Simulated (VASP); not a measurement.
# Band gap of LaBiS2O: cutoff, mesh and cell

Aim: test what besides the functional moves the gap of LaBiS2O. The starting structure is a cell with measured lattice constants from the literature and the atomic positions of a computed structure of the Materials Project. The atoms were first relaxed with LDA in that cell, in a run that isn't shown, and the relaxed structure is the one below.

Program: VASP 6.6.1. Level of theory: Kohn-Sham DFT with plane waves and PAW; LDA. Results are calculated unless marked as measured.

**1. Starting point**

The structure is tetragonal, space group P4/nmm (No. 129). The conventional cell has a = 4.065 Å, b = 4.065 Å, c = 13.861 Å, α = 90.00°, β = 90.00°, γ = 90.00°. Nearest to Bi lie 5 S at 2.50 to 2.89 Å. La has 4 O at 2.37 Å and 4 S at 3.20 Å nearest. Nearest to S lie 1 Bi at 2.50 Å and 4 La at 3.20 Å. S has 4 Bi at 2.89 Å nearest. Nearest to O lie 4 La at 2.37 Å. Farther neighbours and most contacts between anions are not listed.

Coordinates:

```cif
data_structure
_symmetry_space_group_name_H-M 'P 1'
_symmetry_Int_Tables_number 1
_cell_length_a 4.0646
_cell_length_b 4.0646
_cell_length_c 13.8614
_cell_angle_alpha 90.000
_cell_angle_beta 90.000
_cell_angle_gamma 90.000
_cell_volume 229.00
loop_
_atom_site_label
_atom_site_type_symbol
_atom_site_fract_x
_atom_site_fract_y
_atom_site_fract_z
_atom_site_occupancy
Bi1 Bi 0.50000 0.00000 0.13143 1
Bi2 Bi 0.00000 0.50000 0.86857 1
La3 La 0.00000 0.50000 0.41264 1
La4 La 0.50000 0.00000 0.58736 1
S5 S 0.50000 0.00000 0.31156 1
S6 S 0.00000 0.50000 0.68844 1
S7 S 0.00000 0.50000 0.10969 1
S8 S 0.50000 0.00000 0.89031 1
O9 O 0.50000 0.50000 0.50000 1
O10 O 0.00000 0.00000 0.50000 1
```

**2. Reference bands**

Contents of INCAR:

```
SYSTEM = LaBiS2O
PREC = Accurate
ENCUT = 460
EDIFF = 1E-06
NELM = 100
ISMEAR = 0
SIGMA = 0.03
LREAL = .FALSE.
ALGO = Normal
GGA = CA
NBANDS = 68
LASPH = .TRUE.
LORBIT = 11
LWAVE = .FALSE.
LCHARG = .FALSE.
KPAR = 8
NCORE = 2
```

Contents of POSCAR:

```
LaBiS2O
1.0
    4.0646000000      0.0000000000      0.0000000000
    0.0000000000      4.0646000000      0.0000000000
    0.0000000000      0.0000000000     13.8614000000
Bi La S O
2 2 4 2
Direct
    0.5000000000      0.0000000000      0.1314327886
    0.0000000000      0.5000000000      0.8685672114
    0.0000000000      0.5000000000      0.4126418739
    0.5000000000      0.0000000000      0.5873581261
    0.5000000000      0.0000000000      0.3115565074
    0.0000000000      0.5000000000      0.6884434926
    0.0000000000      0.5000000000      0.1096935560
    0.5000000000      0.0000000000      0.8903064440
    0.5000000000      0.5000000000      0.5000000000
    0.0000000000      0.0000000000      0.5000000000
```

Contents of KPOINTS:

```
Automatic mesh
0
Gamma
6 6 2
0 0 0
```

Contents of KPOINTS_OPT:

```
Line mode
8
Line-mode
Reciprocal
  0.00000000   0.00000000   0.00000000 GAMMA
  0.00000000   0.50000000   0.00000000 X

  0.00000000   0.50000000   0.00000000 X
  0.50000000   0.50000000   0.00000000 M

  0.50000000   0.50000000   0.00000000 M
  0.00000000   0.00000000   0.00000000 GAMMA

  0.00000000   0.00000000   0.00000000 GAMMA
  0.00000000   0.00000000   0.50000000 Z

  0.00000000   0.00000000   0.50000000 Z
  0.00000000   0.50000000   0.50000000 R

  0.00000000   0.50000000   0.50000000 R
  0.50000000   0.50000000   0.50000000 A

  0.50000000   0.50000000   0.50000000 A
  0.00000000   0.00000000   0.50000000 Z

  0.00000000   0.50000000   0.00000000 X
  0.00000000   0.50000000   0.50000000 R

  0.50000000   0.50000000   0.00000000 M
  0.50000000   0.50000000   0.50000000 A
```

The projector-augmented-wave data sets are Bi_d, La, S and O (LDA family, release 64).

The run is started by

```
$ mpirun -np 16 vasp_std
```

What it wrote:

```text
[banner, memory and clock lines left out]
running   16 mpi-ranks, on    1 nodes
 distrk:  each k-point on    2 cores,    8 groups
 distr:  one band on    2 cores,    1 groups

 POSCAR found type information on POSCAR BiLaS O
 POSCAR found :  4 types and      10 ions
 LDA part: xc-table for (Slater(with rela. corr.)+CA(PZ))
 , standard interpolation
 POSCAR, INCAR and KPOINTS ok, starting setup
 FFT: planning ... GRIDC
 FFT: planning ... GRID_SOFT
 FFT: planning ... GRID
 WAVECAR not read
 entering main loop
       N       E                     dE             d eps       ncg     rms          rms(c)
DAV:   1     0.102608346260E+04    0.10261E+04   -0.32885E+04  2952   0.159E+03
DAV:   2     0.184093056206E+03   -0.84199E+03   -0.74024E+03  2824   0.400E+02
DAV:   3    -0.461827468617E+02   -0.23028E+03   -0.21043E+03  3176   0.202E+02
DAV:   4    -0.753369824735E+02   -0.29154E+02   -0.27900E+02  3892   0.702E+01
DAV:   5    -0.771286028508E+02   -0.17916E+01   -0.17768E+01  4872   0.194E+01    0.158E+01
DAV:   6    -0.686834505589E+02    0.84452E+01   -0.31926E+01  4336   0.228E+01    0.827E+00
DAV:   7    -0.685962025326E+02    0.87248E-01   -0.60892E+00  4752   0.106E+01    0.560E+00
DAV:   8    -0.684501606655E+02    0.14604E+00   -0.17493E+00  4520   0.527E+00    0.202E+00
DAV:   9    -0.683871847900E+02    0.62976E-01   -0.84177E-01  4452   0.391E+00    0.111E+00
DAV:  10    -0.683881207025E+02   -0.93591E-03   -0.12807E-01  4044   0.139E+00    0.916E-01
DAV:  11    -0.683831702308E+02    0.49505E-02   -0.40712E-02  4568   0.671E-01    0.445E-01
DAV:  12    -0.683838452890E+02   -0.67506E-03   -0.12689E-02  4392   0.467E-01    0.280E-01
DAV:  13    -0.683834941196E+02    0.35117E-03   -0.13874E-03  4296   0.159E-01    0.221E-01
DAV:  14    -0.683831723672E+02    0.32175E-03   -0.95844E-04  4176   0.103E-01    0.126E-01
DAV:  15    -0.683831233738E+02    0.48993E-04   -0.79781E-05  4368   0.411E-02    0.944E-02
DAV:  16    -0.683830302858E+02    0.93088E-04   -0.73831E-04  3856   0.886E-02    0.193E-02
DAV:  17    -0.683830296345E+02    0.65129E-06   -0.64140E-05  4208   0.421E-02    0.122E-02
DAV:  18    -0.683830303084E+02   -0.67387E-06   -0.11982E-05  3912   0.116E-02    0.870E-03
DAV:  19    -0.683830305176E+02   -0.20921E-06   -0.92713E-06  2944   0.112E-02
   1 F= -.68383031E+02 E0= -.68383031E+02  d E =-.470548E-26
 Start KPOINTS_OPT (optional k-point list driver)
k-point batch [1-20\72]
       N       E                     dE             ncg
DAV:   1     0.103822975900E+05   -0.26779E+05     2936
DAV:   2    -0.635807442710E+04   -0.16740E+05     2816
DAV:   3    -0.106890406222E+05   -0.43310E+04     3332
DAV:   4    -0.111993102428E+05   -0.51027E+03     4152
DAV:   5    -0.112306619365E+05   -0.31352E+02     5096
DAV:   6    -0.112323398387E+05   -0.16779E+01     4928
DAV:   7    -0.112324527937E+05   -0.11296E+00     5104
DAV:   8    -0.112324602838E+05   -0.74901E-02     4848
DAV:   9    -0.112324607370E+05   -0.45318E-03     5032
DAV:  10    -0.112324607656E+05   -0.28659E-04     4440
DAV:  11    -0.112324607669E+05   -0.12709E-05     2944
DAV:  12    -0.112324607671E+05   -0.22031E-06     2464
[...]
k-point batch [61-72\72]
       N       E                     dE             ncg
DAV:   1     0.164290367210E+05   -0.24962E+05     1764
DAV:   2     0.642959553684E+04   -0.99994E+04     1720
DAV:   3     0.393454382312E+04   -0.24951E+04     1988
DAV:   4     0.363397697268E+04   -0.30057E+03     2476
DAV:   5     0.361518281602E+04   -0.18794E+02     2936
DAV:   6     0.361396475441E+04   -0.12181E+01     3040
DAV:   7     0.361389334365E+04   -0.71411E-01     2976
DAV:   8     0.361388908733E+04   -0.42563E-02     2984
DAV:   9     0.361388887133E+04   -0.21599E-03     2976
DAV:  10     0.361388885988E+04   -0.11455E-04     2472
DAV:  11     0.361388885941E+04   -0.46774E-06     1736
```

Wall time 2.9 min (16 MPI ranks of Intel Xeon Platinum 8488C (Sapphire Rapids), shared host); peak memory 6.1 GiB; 46 min of CPU time.

The logs omit lines about the potential files and the build; timing stands in the text.

Parts of OUTCAR (step 2):

```text
ion  position               nearest neighbor table
   1  0.500  0.000  0.131-   5 2.50   7 2.89   7 2.89   7 2.89   7 2.89   8 3.34
   2  0.000  0.500  0.869-   6 2.50   8 2.89   8 2.89   8 2.89   8 2.89   7 3.34
   3  0.000  0.500  0.413-   9 2.37  10 2.37  10 2.37   9 2.37   5 3.20   5 3.20   5 3.20   5 3.20

  LATTYP: Found a simple tetragonal cell.
 ALAT       =     4.0646000000
 C/A-ratio  =     3.4102740737

 Subroutine GETGRP returns: Found 16 space group operations
 (whereof  8 operations were pure point group operations)

The static configuration has the point symmetry D_2d.
 The point group associated with its full space group is D_4h.

 Found     20 irreducible k-points:

   k-points           NKPTS =     20   k-points in BZ     NKDIM =     20   number of bands    NBANDS=     68

   dimension x,y,z NGX =    28 NGY =   28 NGZ =   98
   dimension x,y,z NGXF=    56 NGYF=   56 NGZF=  196

   ENCUT  =  460.0 eV  33.81 Ry    5.81 a.u.   7.11  7.11 24.24*2*pi/ulx,y,z

   NELECT =      88.0000    total number of electrons

 k-points in reciprocal lattice and weights: Automatic mesh
   0.00000000  0.00000000  0.00000000       0.014
   0.16666667  0.00000000  0.00000000       0.056
   0.33333333  0.00000000  0.00000000       0.056
   0.50000000  0.00000000  0.00000000       0.028
   0.16666667  0.16666667  0.00000000       0.056
   0.33333333  0.16666667  0.00000000       0.111
   0.50000000  0.16666667  0.00000000       0.056
   0.33333333  0.33333333  0.00000000       0.056
   0.50000000  0.33333333  0.00000000       0.056
[...]
0.50000000  0.33333333  0.50000000       0.056
   0.50000000  0.50000000  0.50000000       0.014

 average (electrostatic) potential at core
       1-105.7249       2-105.7249       3 -96.5181       4 -96.5181       5 -85.3050
       6 -85.3050       7 -86.0642       8 -86.0642       9 -69.4299      10 -69.4299

 E-fermi :   5.2435

 k-point     1 :       0.0000    0.0000    0.0000
  band No.  band energies     occupation
    ...
     40       4.3678      2.00000
     41       4.6064      2.00000
     42       4.6064      2.00000
     43       5.0004      2.00000
     44       5.0004      2.00000
     45       8.4038      0.00000
     46       8.7819      0.00000
     47       8.7993      0.00000
     48       8.8949      0.00000
     49       9.2014      0.00000
    ...

 k-point     2 :       0.1667    0.0000    0.0000
  band No.  band energies     occupation
    ...
     40       4.0435      2.00000
     41       4.4989      2.00000
     42       4.5378      2.00000
     43       4.8295      2.00000
     44       4.9076      2.00000
     45       8.1583      0.00000
     46       8.6297      0.00000
     47       8.6307      0.00000
     48       8.6613      0.00000
     49       8.7525      0.00000
    ...

 k-point     3 :       0.3333    0.0000    0.0000
  band No.  band energies     occupation
    ...
     40       4.0629      2.00000
     41       4.3302      2.00000
     42       4.5545      2.00000
     43       4.6148      2.00000
     44       4.7533      2.00000
     45       6.6513      0.00000
     46       7.1103      0.00000
     47       7.1143      0.00000
     48       7.3875      0.00000
     49       8.3347      0.00000
    ...

  Total       -6.6978450     -6.6978450     -3.4470867      0.0000000      0.0000000      0.0000000
  in kB      -46.8600721    -46.8600721    -24.1168216      0.0000000      0.0000000      0.0000000
  external PRESSURE =     -39.2789886 kB  Pullay stress =       0.0000000 kB

  energy-cutoff  :      460.00
  volume of cell :      229.00
      direct lattice vectors                 reciprocal lattice vectors
     4.064600000  0.000000000  0.000000000     0.246026669  0.000000000  0.000000000
     0.000000000  4.064600000  0.000000000     0.000000000  0.246026669  0.000000000
     0.000000000  0.000000000 13.861400000     0.000000000  0.000000000  0.072142785

 POSITION                                       TOTAL-FORCE (eV/Angst)
 -----------------------------------------------------------------------------------
      2.03230      0.00000      1.82184        -0.000000     -0.000000      0.012523
      0.00000      2.03230     12.03956         0.000000     -0.000000     -0.012523
      0.00000      2.03230      5.71979         0.000000     -0.000000     -0.019923
      2.03230      0.00000      8.14161         0.000000      0.000000      0.019923
      2.03230      0.00000      4.31861        -0.000000     -0.000000      0.015197
      0.00000      2.03230      9.54279         0.000000      0.000000     -0.015197
      0.00000      2.03230      1.52051         0.000000     -0.000000     -0.012855
      2.03230      0.00000     12.34089         0.000000      0.000000      0.012855
      2.03230      2.03230      6.93070         0.000000      0.000000      0.000000
      0.00000      0.00000      6.93070         0.000000     -0.000000      0.000000
 -----------------------------------------------------------------------------------
    total drift:                                0.000000     -0.000000      0.000000

  FREE ENERGIE OF THE ION-ELECTRON SYSTEM (eV)
  ---------------------------------------------------
  free  energy   TOTEN  =       -68.3830305176 eV

  energy  without entropy=      -68.3830305176  energy(sigma->0) =      -68.38303052

 total charge
# of ion       s       p       d       f       tot
--------------------------------------------------
    1        1.608   1.054   9.969   0.000  12.631
    2        1.608   1.054   9.969   0.000  12.631
    3        2.034   5.673   0.650   0.248   8.604
    4        2.034   5.673   0.650   0.248   8.604
    5        1.338   2.380   0.000   0.000   3.718
    6        1.338   2.380   0.000   0.000   3.718
    7        1.354   2.298   0.000   0.000   3.653
    8        1.354   2.298   0.000   0.000   3.653
    9        1.567   3.450   0.000   0.000   5.017
   10        1.567   3.450   0.000   0.000   5.017
--------------------------------------------------
tot         15.801  29.712  21.237   0.495  67.246

[... 3 further parts left out ...]
```

Spin-orbit coupling is off here; with elements this heavy it can split and shift levels by tenths of an eV, and by up to about 1 eV where a band edge is a 6p state. At this level the cell is under a tension of 3.9 GPa, so at these settings it is away from equilibrium.

The reference gap is 0.827 eV.

**3. Bands with cell and atoms relaxed by LDA**

Against step 2 the input has another starting structure. The cell comes from a relaxation at this level, not shown (217.21 Å³).

INCAR is that of step 2.

Contents of POSCAR:

```
LaBiS2O
1.0
    3.9757227150      0.0000000000      0.0000000000
    0.0000000000      3.9757227150      0.0000000000
    0.0000000000      0.0000000000     13.7422278894
Bi La S O
2 2 4 2
Direct
    0.5000000000      0.0000000000      0.1292396195
    0.0000000000      0.5000000000      0.8707603805
    0.0000000000      0.5000000000      0.4098298532
    0.5000000000      0.0000000000      0.5901701468
    0.5000000000      0.0000000000      0.3101684013
    0.0000000000      0.5000000000      0.6898315987
    0.0000000000      0.5000000000      0.1071196719
    0.5000000000      0.0000000000      0.8928803281
    0.5000000000      0.5000000000      0.5000000000
    0.0000000000      0.0000000000      0.5000000000
```

KPOINTS is that of step 2.

KPOINTS_OPT is that of step 2.

The run is started by

```
$ mpirun -np 16 vasp_std
```

What it wrote:

```text
[... set-up lines as in an earlier step ...]
 entering main loop
       N       E                     dE             d eps       ncg     rms          rms(c)
DAV:   1     0.102557083863E+04    0.10256E+04   -0.33050E+04  2968   0.163E+03
DAV:   2     0.180153339654E+03   -0.84542E+03   -0.73995E+03  2824   0.405E+02
DAV:   3    -0.472710824693E+02   -0.22742E+03   -0.20759E+03  3140   0.204E+02
DAV:   4    -0.758833986639E+02   -0.28612E+02   -0.27431E+02  3936   0.699E+01
[...]
DAV:  16    -0.685412687328E+02    0.55601E-04   -0.34988E-04  3952   0.606E-02    0.132E-02
DAV:  17    -0.685412704533E+02   -0.17205E-05   -0.27827E-05  3936   0.248E-02    0.121E-02
DAV:  18    -0.685412703925E+02    0.60767E-07   -0.43555E-06  3088   0.781E-03
   1 F= -.68541270E+02 E0= -.68541270E+02  d E =-.159955E-18
 Start KPOINTS_OPT (optional k-point list driver)
k-point batch [1-20\72]
       N       E                     dE             ncg
DAV:   1     0.114763846029E+05   -0.26936E+05     3004
DAV:   2    -0.533406127089E+04   -0.16810E+05     2792
DAV:   3    -0.968608182589E+04   -0.43520E+04     3284
DAV:   4    -0.102191826940E+05   -0.53310E+03     4176
[...]
DAV:  10    -0.102560305824E+05   -0.36814E-04     4480
DAV:  11    -0.102560305844E+05   -0.19530E-05     3160
DAV:  12    -0.102560305847E+05   -0.26993E-06     2360
[...]
k-point batch [61-72\72]
       N       E                     dE             ncg
DAV:   1     0.173164272081E+05   -0.24760E+05     1756
DAV:   2     0.722576307566E+04   -0.10091E+05     1704
DAV:   3     0.464257534382E+04   -0.25832E+04     2048
DAV:   4     0.435628019484E+04   -0.28630E+03     2508
[...]
DAV:   9     0.433795792188E+04   -0.25601E-03     2992
DAV:  10     0.433795790491E+04   -0.16967E-04     2560
DAV:  11     0.433795790413E+04   -0.78595E-06     1760
```

It took 2.6 min on 16 MPI ranks; peak memory 5.6 GiB.

OUTCAR, selected parts (step 3):

```text
  Total       -0.2118632     -0.2118632     -0.1752696      0.0000000      0.0000000      0.0000000
  in kB       -1.5627045     -1.5627045     -1.2927900      0.0000000      0.0000000      0.0000000
  external PRESSURE =      -1.4727330 kB  Pullay stress =       0.0000000 kB

 POSITION                                       TOTAL-FORCE (eV/Angst)
 -----------------------------------------------------------------------------------
      1.98786      0.00000      1.77604         0.000000      0.000000      0.005650
      0.00000      1.98786     11.96619        -0.000000      0.000000     -0.005650
      0.00000      1.98786      5.63198         0.000000      0.000000     -0.003405
      1.98786      0.00000      8.11025         0.000000      0.000000      0.003405
      1.98786      0.00000      4.26240         0.000000      0.000000      0.000743
      0.00000      1.98786      9.47982         0.000000      0.000000     -0.000743
      0.00000      1.98786      1.47206         0.000000     -0.000000     -0.004257
      1.98786      0.00000     12.27016         0.000000      0.000000      0.004257
      1.98786      1.98786      6.87111        -0.000000      0.000000      0.000000
      0.00000      0.00000      6.87111         0.000000     -0.000000      0.000000
 -----------------------------------------------------------------------------------
    total drift:                                0.000000     -0.000000      0.000000

  FREE ENERGIE OF THE ION-ELECTRON SYSTEM (eV)
  ---------------------------------------------------
  free  energy   TOTEN  =       -68.5412703925 eV

  energy  without entropy=      -68.5412703925  energy(sigma->0) =      -68.54127039

[... 1 part as in an earlier step ...]

[... 2 further parts left out ...]
[key lines of the parts left out:]
E-fermi :   5.8495
```

With cell and atoms relaxed by LDA the gap is 0.775 eV, -0.052 eV from the reference.

(Continued in part 2 of 2.)

[Lines on the potential files, build, host, timing and source positions are cut from VASP's logs without a mark.]

[Logs are printed without paths, hosts, clocks, repeated set-up lines and the standing remarks that a program may print on its own settings, such as how far it seeks lower states.]

[Hosts, paths, dates, database ids (printed as entryN), source tags and the programs' standing remarks are cut or masked in the printed files.]
